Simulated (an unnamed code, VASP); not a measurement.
Mg3Ti: VASP beside the unnamed code

Contents of INCAR:

```
SYSTEM = Mg3Ti
PREC = Accurate
ENCUT = 520
EDIFF = 1E-7
ISMEAR = -1
SIGMA = 0.05
LREAL = .FALSE.
LASPH = .TRUE.
NELM = 100
ALGO = Normal
ISIF = 2
LWAVE = .FALSE.
LCHARG = .FALSE.
GGA = PE
NBANDS = 17
```

KPOINTS

```
Automatic mesh
0
G
  9 5 5
  0 0 0
```

File POSCAR:

```
Mg3Ti
1.0
    3.0259475127      0.0000000000      0.0000000000
    0.0000000000      4.9813281476      0.0000000000
    0.0000000000      0.0000000000      5.4006463488
Ti Mg
1 3
Direct
    0.5000000000      0.0000000000      0.1672950000
    0.5000000000      0.5000000000      0.8459570000
    0.0000000000      0.5000000000      0.3230030000
    0.0000000000      0.0000000000      0.6637450000
```

File input.yaml:

```yaml
crystal:
  lattice:
    - [3.0259475127, 0.0, 0.0]
    - [0.0, 4.9813281476, 0.0]
    - [0.0, 0.0, 5.4006463488]
  atoms:
    - { symbol: Ti, position: [0.5, 0.0, 0.167295] }
    - { symbol: Mg, position: [0.5, 0.5, 0.845957] }
    - { symbol: Mg, position: [0.0, 0.5, 0.323003] }
    - { symbol: Mg, position: [0.0, 0.0, 0.663745] }
hamiltonian:
  xc: pbe
  pseudopotentials: { kind: paw }
kpoints:
  mp_grid: { grid: [9, 5, 5] }
scf:
  occupations: { method: fermi_dirac, width: 0.05 }
output:
  forces: true
  stress: true
  eigenvalues: true
```

Change from the starting cell: volume scaled by 0.96.

Alike in both runs: task single point; functional PBE; k mesh 9 × 5 × 5; occupations fermi-dirac, width 0.05 eV; no spin polarisation.

|  | VASP | unnamed code |
| --- | --- | --- |
| version | VASP 6.6.1 | unnamed code |
| potentials or method | VASP PAW PBE potentials, release 64 (Ti_sv, Mg) | unnamed-code PAW |
| plane-wave cutoff (eV) | 520 | 420 |
| valence electrons in the cell | 18 | 42 |

The unnamed code gave:

```
gap on the k mesh at the Fermi level (eV)       : none
pressure (GPa)                                  : 1.8
largest component of the traceless stress (GPa) : 0.87
rms of the force components (eV/Å)              : 0.026
```

Problem. Estimate VASP's values.

Solution. gap on the k mesh at the Fermi level (eV): none; pressure (GPa): 1.7; largest component of the traceless stress (GPa): 0.87; rms of the force components (eV/Å): 0.026.

Atom by atom the forces differ by 0.001 eV/Å (rms over components). A gap of «none» marks a metal or a gap that the smearing closes. The two sets of potentials don't hold the same shells in valence.

Run times:

|  | VASP | unnamed code |
| --- | --- | --- |
| wall time | not given | 9.4 s |
| run on | 1 core | 2 threads |
| processor | Intel Xeon Platinum 8488C (Sapphire Rapids) | Intel Xeon at 2.5 GHz (Skylake/Cascade Lake) |
| launch command | `mpirun -np 1 vasp_std > vasp.out` | `dft run input.yaml --threads 2 --pin off --max-ram 5120MiB --backend cpu --events-out ev --progress --plain --runs-dir out` |

Each time is that of a single run on a host shared with other jobs, which can slow it. A time includes anything else that the run computed. The unnamed code was a development build. These times show the scale of the cost.
